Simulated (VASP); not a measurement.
# SiC (P6_3mc) in VASP: further runs

One crystal, SiC, is run at these levels: PBEsol, PBE; tasks: density of states, phonons.

All numbers are computed with VASP 6.6.1; they aren't measurements. Logs are shortened: lines on timing, memory, paths and dates and some standing lists are left out, and cuts for length are marked.

### 1 The structure

The structure is hexagonal, space group P6_3mc (No. 186). Conventional cell: a = 3.092 Å, b = 3.092 Å, c = 5.074 Å, α = 90.00°, β = 90.00°, γ = 120.00°. Around Si (site symmetry 3m) lie 4 C at 1.89 to 1.91 Å. Around C (site symmetry 3m) lie 4 Si at 1.89 to 1.91 Å.

### 2 Density of states, PBEsol

The input, POSCAR:

```
SiC
1.0
    3.0917665516      0.0000000000      0.0000000000
   -1.5458832758      2.6775483763      0.0000000000
    0.0000000000      0.0000000000      5.0740210439
Si C
2 2
Direct
    0.3333333333      0.6666666667      0.0045635120
    0.6666666667      0.3333333333      0.5045635120
    0.3333333333      0.6666666667      0.3804364880
    0.6666666667      0.3333333333      0.8804364880
```

The input, INCAR.step1:

```
SYSTEM = SiC
PREC = Accurate ; ENCUT = 520
EDIFF = 1E-6 ; ISMEAR = 0
SIGMA = 0.02 ; LREAL = .FALSE.
LASPH = .TRUE. ; NELM = 100
ALGO = Normal ; ISIF = 2
LWAVE = .FALSE. ; LCHARG = .TRUE.
GGA = PS ; NBANDS = 16
```

The input, KPOINTS.step1:

```
Automatic mesh
0
G
  12 12 6
  0 0 0
```

The input, INCAR.step2:

```
SYSTEM = SiC
PREC = Accurate ; ENCUT = 520
EDIFF = 1E-6 ; ISMEAR = -5
SIGMA = 0.02 ; LREAL = .FALSE.
LASPH = .TRUE. ; NELM = 100
ALGO = Normal ; ISIF = 2
LWAVE = .FALSE. ; LCHARG = .FALSE.
GGA = PS ; LORBIT = 10
NBANDS = 16 ; NEDOS = 1001
ICHARG = 11
```

The input, KPOINTS.step2:

```
Automatic mesh
0
G
  18 18 9
  0 0 0
```

Potentials or basis: VASP PAW PBE potentials, release 64 (Si, C).

Started as:

```bash
$ cat potpaw_PBE.64/Si/POTCAR potpaw_PBE.64/C/POTCAR > POTCAR
$ cp INCAR.step1 INCAR
$ cp KPOINTS.step1 KPOINTS
$ mpirun -np 1 vasp_std > vasp.out
$ cp INCAR.step2 INCAR
$ cp KPOINTS.step2 KPOINTS
$ mpirun -np 1 vasp_std > vasp.out
```

OUTCAR:

```text
SYSTEM = SiC
   PREC = Accurate
   ENCUT = 520
   EDIFF = 1E-6
   ISMEAR = -5
   LREAL = .FALSE.
   LASPH = .TRUE.
   NELM = 100
   ISIF = 2
   GGA = PS
   LORBIT = 10
   ICHARG = 11

 ion  position               nearest neighbor table
   1  0.333  0.667  0.005-   4 1.89   4 1.89   4 1.89   3 1.91   2 3.10   2 3.10   2 3.10   2 3.10
                             2 3.10   2 3.10
   2  0.667  0.333  0.505-   3 1.89   3 1.89   3 1.89   4 1.91   1 3.10   1 3.10   1 3.10   1 3.10
                             1 3.10   1 3.10
   3  0.333  0.667  0.380-   2 1.89   2 1.89   2 1.89   1 1.91
   4  0.667  0.333  0.880-   1 1.89   1 1.89   1 1.89   2 1.91

  LATTYP: Found a hexagonal cell.
 ALAT       =     3.0917665516
 C/A-ratio  =     1.6411397689

  Lattice vectors:

 A1 = (   3.0917665516,   0.0000000000,   0.0000000000)
 A2 = (  -1.5458832758,   2.6775483763,   0.0000000000)
 A3 = (   0.0000000000,   0.0000000000,   5.0740210439)

Analysis of symmetry for initial positions (statically):
=====================================================================
 Subroutine PRICEL returns:
 Original cell was already a primitive cell.

 Routine SETGRP: Setting up the symmetry group for a
 hexagonal supercell.

 Subroutine GETGRP returns: Found 12 space group operations
 (whereof  6 operations were pure point group operations)
 out of a pool of 24 trial point group operations.

The static configuration has the point symmetry C_3v.
 The point group associated with its full space group is C_6v.

Analysis of symmetry for dynamics (positions and initial velocities):
=====================================================================
 Subroutine PRICEL returns:
 Original cell was already a primitive cell.

 Routine SETGRP: Setting up the symmetry group for a
 hexagonal supercell.

 Subroutine GETGRP returns: Found 12 space group operations
 (whereof  6 operations were pure point group operations)
 out of a pool of 24 trial point group operations.

The dynamic configuration has the point symmetry C_3v.
 The point group associated with its full space group is C_6v.

 Subroutine INISYM returns: Found 12 space group operations
 (whereof  6 operations are pure point group operations),
 and found     1 'primitive' translations

----------------------------------------------------------------------------------------

                                     Primitive cell

  volume of cell :      42.0045

  direct lattice vectors                    reciprocal lattice vectors
     3.091766552  0.000000000  0.000000000     0.323439685  0.186737989  0.000000000
    -1.545883276  2.677548376  0.000000000     0.000000000  0.373475979  0.000000000
     0.000000000  0.000000000  5.074021044     0.000000000  0.000000000  0.197082352

  length of vectors
     3.091766552  3.091766552  5.074021044     0.373475979  0.373475979  0.197082352

  position of ions in fractional coordinates (direct lattice)
     0.333333333  0.666666667  0.004563512
     0.666666667  0.333333333  0.504563512
     0.333333333  0.666666667  0.380436488
     0.666666667  0.333333333  0.880436488

  ion indices of the primitive-cell ions
   primitive index   ion index
                 1           1
                 2           2
                 3           3
                 4           4

----------------------------------------------------------------------------------------

 KPOINTS: Automatic mesh

Automatic generation of k-mesh.
 Grid dimensions read from file:
 generate k-points for:   18   18    9

 Generating k-lattice:

  Cartesian coordinates                     Fractional coordinates (reciprocal lattice)
     0.017968871  0.010374333  0.000000000     0.055555556 -0.000000000  0.000000000
     0.000000000  0.020748665  0.000000000     0.000000000  0.055555556  0.000000000
     0.000000000  0.000000000  0.021898039     0.000000000  0.000000000  0.111111111

  Length of vectors
     0.020748665  0.020748665  0.021898039

  Shift w.r.t. Gamma in fractional coordinates (k-lattice)
     0.000000000  0.000000000  0.000000000

 TETIRR: Found   2805 inequivalent tetrahedra from    17496

 Subroutine IBZKPT returns following result:
 ===========================================

 Found    185 irreducible k-points:

 Following reciprocal coordinates:
            Coordinates               Weight
  0.000000  0.000000  0.000000      1.000000
  0.055556  0.000000  0.000000      6.000000
  0.111111  0.000000  0.000000      6.000000
  0.166667  0.000000  0.000000      6.000000
  0.222222 -0.000000  0.000000      6.000000
  0.277778 -0.000000  0.000000      6.000000
[... 16 lines left out ...]
  0.333333  0.111111  0.000000     12.000000
  0.388889  0.111111  0.000000     12.000000
 [... further k-points ...]
   k-points           NKPTS =    185   k-points in BZ     NKDIM =    185   number of bands    NBANDS=     16
   number of dos      NEDOS =   1001   number of ions     NIONS =      4
   total plane-waves  NPLWV =  23040
   dimension x,y,z NGX =    24 NGY =   24 NGZ =   40
   dimension x,y,z NGXF=    48 NGYF=   48 NGZF=   80
   ions per type =               2   2
   NGX,Y,Z   is equivalent  to a cutoff of  12.90, 12.90, 13.11 a.u.
   NGXF,Y,Z  is equivalent  to a cutoff of  25.81, 25.81, 26.21 a.u.
 SYSTEM =  SiC
   PREC   = accura    normal or accurate (medium, high low for compatibility)
   ISTART =      0    job   : 0-new  1-cont  2-samecut
   ICHARG =     11    charge: 1-file 2-atom 10-const
   ISPIN  =      1    spin polarized calculation?
   LNONCOLLINEAR =      F non collinear calculations
   LSORBIT =      F    spin-orbit coupling
   LASPH  =      T    aspherical Exc in radial PAW
   ENCUT  =  520.0 eV  38.22 Ry    6.18 a.u.   5.75  5.75  9.43*2*pi/ulx,y,z
   NELM   =    100;   NELMIN=  2; NELMDL=  0     # of ELM steps
   EDIFF  = 0.1E-05   stopping-criterion for ELM
   LREAL  =      F    real-space projection
   EDIFFG = 0.1E-04   stopping-criterion for IOM
   NSW    =      0    number of steps for IOM
   IBRION =     -1    ionic relax: 0-MD 1-quasi-New 2-CG
   NFREE  =      0    steps in history (QN), initial steepest desc. (CG)
   ISIF   =      2    stress and relaxation
   ISYM   =      2    0-nonsym 1-usesym 2-fastsym
   POTIM  = 0.5000    time-step for ionic-motion
   TEBEG  =    0.0;   TEEND  =   0.0 temperature during run
   PSTRESS=    0.0 pullay stress
   NELECT =      16.0000    total number of electrons
   NUPDOWN=      -1.0000    fix difference up-down
   EMIN   =  10.00;   EMAX   =-10.00  energy-range for DOS
   EFERMI =   0.00;   METHOD = LEGACY
   ISMEAR =    -5;   SIGMA  =   0.02  broadening in eV -4-tet -1-fermi 0-gaus
   EFERMI_NEDOS =   21; number of points for ismear=-14 and -15
   IALGO  =     38    algorithm
   IMIX   =      4    mixing-type and parameters
     AMIX     =   0.40;   BMIX     =  1.00
     AMIX_MAG =   1.60;   BMIX_MAG =  1.00
  volume/ion in A,a.u.               =      10.50        70.87
  Fermi-wavevector in a.u.,A,eV,Ry     =   1.186723  2.242581 19.161244  1.408312
  Thomas-Fermi vector in A             =   2.322890
   LORBIT       =     10    0 simple, 1 ext, 2 COOP (PROOUT), +10 PAW based schemes
   GGA     = PS    functional components
   LHFCALC =     F    Hartree Fock is set to
   AEXX    =    0.0000 exact exchange contribution
   IVDW    =     0    specifies the selected vdW correction
   LEPSILON=     F    determine dielectric tensor
   LRPA    =     F    only Hartree local field effects (RPA)
 non-spin polarized calculation
 Fermi weights with tetrahedron method with Bloechl corrections
  energy-cutoff  :      520.00
  volume of cell :       42.00
 maximum number of plane-waves:      1152
 NGX is ok and might be reduce to    24

 number of electron      16.0000000 magnetization

 Free energy of the ion-electron system (eV)
  ---------------------------------------------------
  ext. energy  EPLUGINS =         0.00000000
  ---------------------------------------------------
  free energy    TOTEN  =       -31.81699725 eV

  energy without entropy =      -31.81699725  energy(sigma->0) =      -31.81699725

 E-fermi :   8.0600     XC(G=0): -11.4332

 val. band max:        8.0340030960   @ k =   0.0000   0.0000   0.0000
 cond. band min:      10.1773648189   @ k =   0.3333   0.3333   0.0000
 fundamental gap:      2.1433617229
 Fermi energy:         8.0600262008

 k-point     1 :       0.0000    0.0000    0.0000
  band No.  band energies     occupation
      1      -7.4324      2.00000
      2      -3.8861      2.00000
      3      -0.6388      2.00000
      4       6.7196      2.00000
      5       6.7196      2.00000
      6       7.9239      2.00000
[... 8 lines left out ...]
     15      16.8216      0.00000
     16      19.1345      0.00000

 k-point     2 :       0.0556    0.0000    0.0000
  band No.  band energies     occupation
      1      -7.3792      2.00000
      2      -3.8405      2.00000
      3      -0.5896      2.00000
      4       6.3945      2.00000
      5       6.6213      2.00000
      6       7.8113      2.00000
[... 8 lines left out ...]
     15      16.9604      0.00000
     16      18.6989      0.00000

 k-point     3 :       0.1111    0.0000    0.0000
  band No.  band energies     occupation
      1      -7.2202      2.00000
      2      -3.7052      2.00000
      3      -0.4437      2.00000
      4       5.5829      2.00000
      5       6.3665      2.00000
      6       7.2485      2.00000
[... 8 lines left out ...]
     15      17.3265      0.00000
     16      17.8906      0.00000

 k-point     4 :       0.1667    0.0000    0.0000
  band No.  band energies     occupation
      1      -6.9572      2.00000
      2      -3.4856      2.00000
      3      -0.2069      2.00000
      4       4.5437      2.00000
      5       6.0324      2.00000
      6       6.4534      2.00000
[... 8 lines left out ...]
     15      17.4165      0.00000
     16      17.7798      0.00000

 k-point     5 :       0.2222   -0.0000    0.0000
  band No.  band energies     occupation
      1      -6.5939      2.00000
      2      -3.1937      2.00000
      3       0.1061      2.00000
      4       3.4512      2.00000
      5       5.5450      2.00000
      6       5.6831      2.00000
[... 8 lines left out ...]
     15      17.6980      0.00000
     16      18.3119      0.00000

 k-point     6 :       0.2778   -0.0000    0.0000
  band No.  band energies     occupation
      1      -6.1367      2.00000
      2      -2.8554      2.00000
      3       0.4475      2.00000
      4       2.4476      2.00000
      5       4.5992      2.00000
      6       5.3604      2.00000
[... 8 lines left out ...]
     15      18.1319      0.00000
     16      19.0955      0.00000
[... 267 lines left out ...]
 k-point    21 :       0.2222    0.1111    0.0000
  band No.  band energies     occupation
      1      -5.9856      2.00000
      2      -2.7488      2.00000
      3       0.5601      2.00000
      4       2.4986      2.00000
      5       4.0832      2.00000
      6       5.0747      2.00000
[... 8 lines left out ...]
     15      18.0292      0.00000
     16      19.0387      0.00000

 k-point    22 :       0.2778    0.1111    0.0000
  band No.  band energies     occupation
      1      -5.4508      2.00000
      2      -2.4456      2.00000
      3       0.7028      2.00000
      4       1.9637      2.00000
      5       3.4694      2.00000
      6       4.4734      2.00000
[... 8 lines left out ...]
     15      18.0955      0.00000
     16      19.4970      0.00000

 k-point    23 :       0.3333    0.1111    0.0000
  band No.  band energies     occupation
      1      -4.8613      2.00000
      2      -2.2999      2.00000
      3       0.4791      2.00000
      4       2.0734      2.00000
      5       2.8182      2.00000
      6       4.0894      2.00000
[... 8 lines left out ...]
     15      18.6194      0.00000
     16      19.5557      0.00000

 k-point    24 :       0.3889    0.1111    0.0000
  band No.  band energies     occupation
      1      -4.2888      2.00000
      2      -2.4456      2.00000
      3       0.3852      2.00000
      4       2.0914      2.00000
      5       2.5571      2.00000
      6       3.9187      2.00000
[... 8 lines left out ...]
     15      18.6872      0.00000
     16      19.8890      0.00000

 [... further k-points ...]

------------------------ aborting loop because EDIFF is reached ----------------------------------------

  FORCE on cell =-STRESS in cart. coord.  units (eV):
  Direction    XX          YY          ZZ          XY          YZ          ZX
  --------------------------------------------------------------------------------------
  -------------------------------------------------------------------------------------
  Total       -0.7853834     -0.7853834     -0.7822489      0.0000000      0.0000000     -0.0000000
  in kB      -29.9568402    -29.9568402    -29.8372804      0.0000000      0.0000000     -0.0000000
  external PRESSURE =     -29.9169869 kB  Pullay stress =       0.0000000 kB

 VOLUME and BASIS-vectors are now :
 -----------------------------------------------------------------------------
  energy-cutoff  :      520.00
  volume of cell :       42.00
      direct lattice vectors                 reciprocal lattice vectors
     3.091766552  0.000000000  0.000000000     0.323439685  0.186737989  0.000000000
    -1.545883276  2.677548376  0.000000000     0.000000000  0.373475979  0.000000000
     0.000000000  0.000000000  5.074021044     0.000000000  0.000000000  0.197082352

 POSITION                                       TOTAL-FORCE (eV/Angst)
 -----------------------------------------------------------------------------------
     -0.00000      1.78503      0.02316         0.000000      0.000000      0.003685
      1.54588      0.89252      2.56017         0.000000     -0.000000      0.003685
     -0.00000      1.78503      1.93034        -0.000000      0.000000     -0.003685
      1.54588      0.89252      4.46735         0.000000     -0.000000     -0.003685
 -----------------------------------------------------------------------------------
    total drift:                               -0.000000      0.000000     -0.000240

  FREE ENERGIE OF THE ION-ELECTRON SYSTEM (eV)
  ---------------------------------------------------
  free  energy   TOTEN  =       -31.8169972487 eV

  energy  without entropy=      -31.8169972487  energy(sigma->0) =      -31.81699725

 total charge

# of ion       s       p       d       tot
------------------------------------------
    1        0.708   0.958   0.000   1.666
    2        0.708   0.958   0.000   1.666
    3        0.831   1.687   0.000   2.518
    4        0.831   1.687   0.000   2.518
--------------------------------------------------
tot          3.079   5.289   0.000   8.368
```

It took 36 s on 1 thread of Intel Xeon 6975P-C (Granite Rapids), shared host; peak memory 0.22 GiB.

Results:

```
Valence electrons inside the program's atomic spheres : Si 1.67; C 2.52
```

Levels at points of the mesh, in eV from the valence-band top:
| k point | band 6 | band 7 | band 8 | band 9 | band 10 | band 11 |
| --- | --- | --- | --- | --- | --- | --- |
| (0.00, 0.00, 0.00) | -0.11 | 0.00 | 0.00 | 4.61 | 5.99 | 6.51 |
| (0.50, 0.00, 0.00) | -3.31 | -3.30 | -1.19 | 2.63 | 4.11 | 6.68 |

States per cell in windows of 1 eV (zero at the valence-band top; states under -8 eV left out):
| from (eV) | total | C3_p | C4_p | Si1_p | Si2_p | Si1_s | Si2_s |
| --- | --- | --- | --- | --- | --- | --- | --- |
| -8.0 | 1.48 | 0.13 | 0.13 | 0.05 | 0.05 | 0.18 | 0.18 |
| -7.0 | 0.98 | 0.09 | 0.09 | 0.05 | 0.05 | 0.08 | 0.08 |
| -6.0 | 1.22 | 0.13 | 0.13 | 0.09 | 0.09 | 0.05 | 0.05 |
| -5.0 | 1.32 | 0.16 | 0.16 | 0.10 | 0.10 | 0.04 | 0.04 |
| -4.0 | 1.79 | 0.25 | 0.25 | 0.15 | 0.15 | 0.03 | 0.03 |
| -3.0 | 2.15 | 0.35 | 0.35 | 0.18 | 0.18 | 0.02 | 0.02 |
| -2.0 | 2.17 | 0.41 | 0.41 | 0.17 | 0.17 | 0.01 | 0.01 |
| -1.0 | 0.64 | 0.14 | 0.14 | 0.03 | 0.03 | 0.00 | 0.00 |
| 0.0 | 0.00 | 0.00 | 0.00 | 0.00 | 0.00 | 0.00 | 0.00 |
| 1.0 | 0.00 | 0.00 | 0.00 | 0.00 | 0.00 | 0.00 | 0.00 |
| 2.0 | 0.14 | 0.00 | 0.00 | 0.01 | 0.01 | 0.00 | 0.00 |
| 3.0 | 1.18 | 0.04 | 0.04 | 0.06 | 0.06 | 0.04 | 0.04 |
| 4.0 | 1.39 | 0.06 | 0.06 | 0.08 | 0.08 | 0.04 | 0.04 |
| 5.0 | 1.35 | 0.06 | 0.06 | 0.08 | 0.08 | 0.06 | 0.06 |
| 6.0 | 2.12 | 0.10 | 0.10 | 0.15 | 0.15 | 0.10 | 0.10 |
| 7.0 | 2.11 | 0.12 | 0.12 | 0.19 | 0.19 | 0.07 | 0.07 |

Caveat: the PAW data sets were made with another functional, which shifts forces and pressure a little.

(Continued in part 2 of 2.)
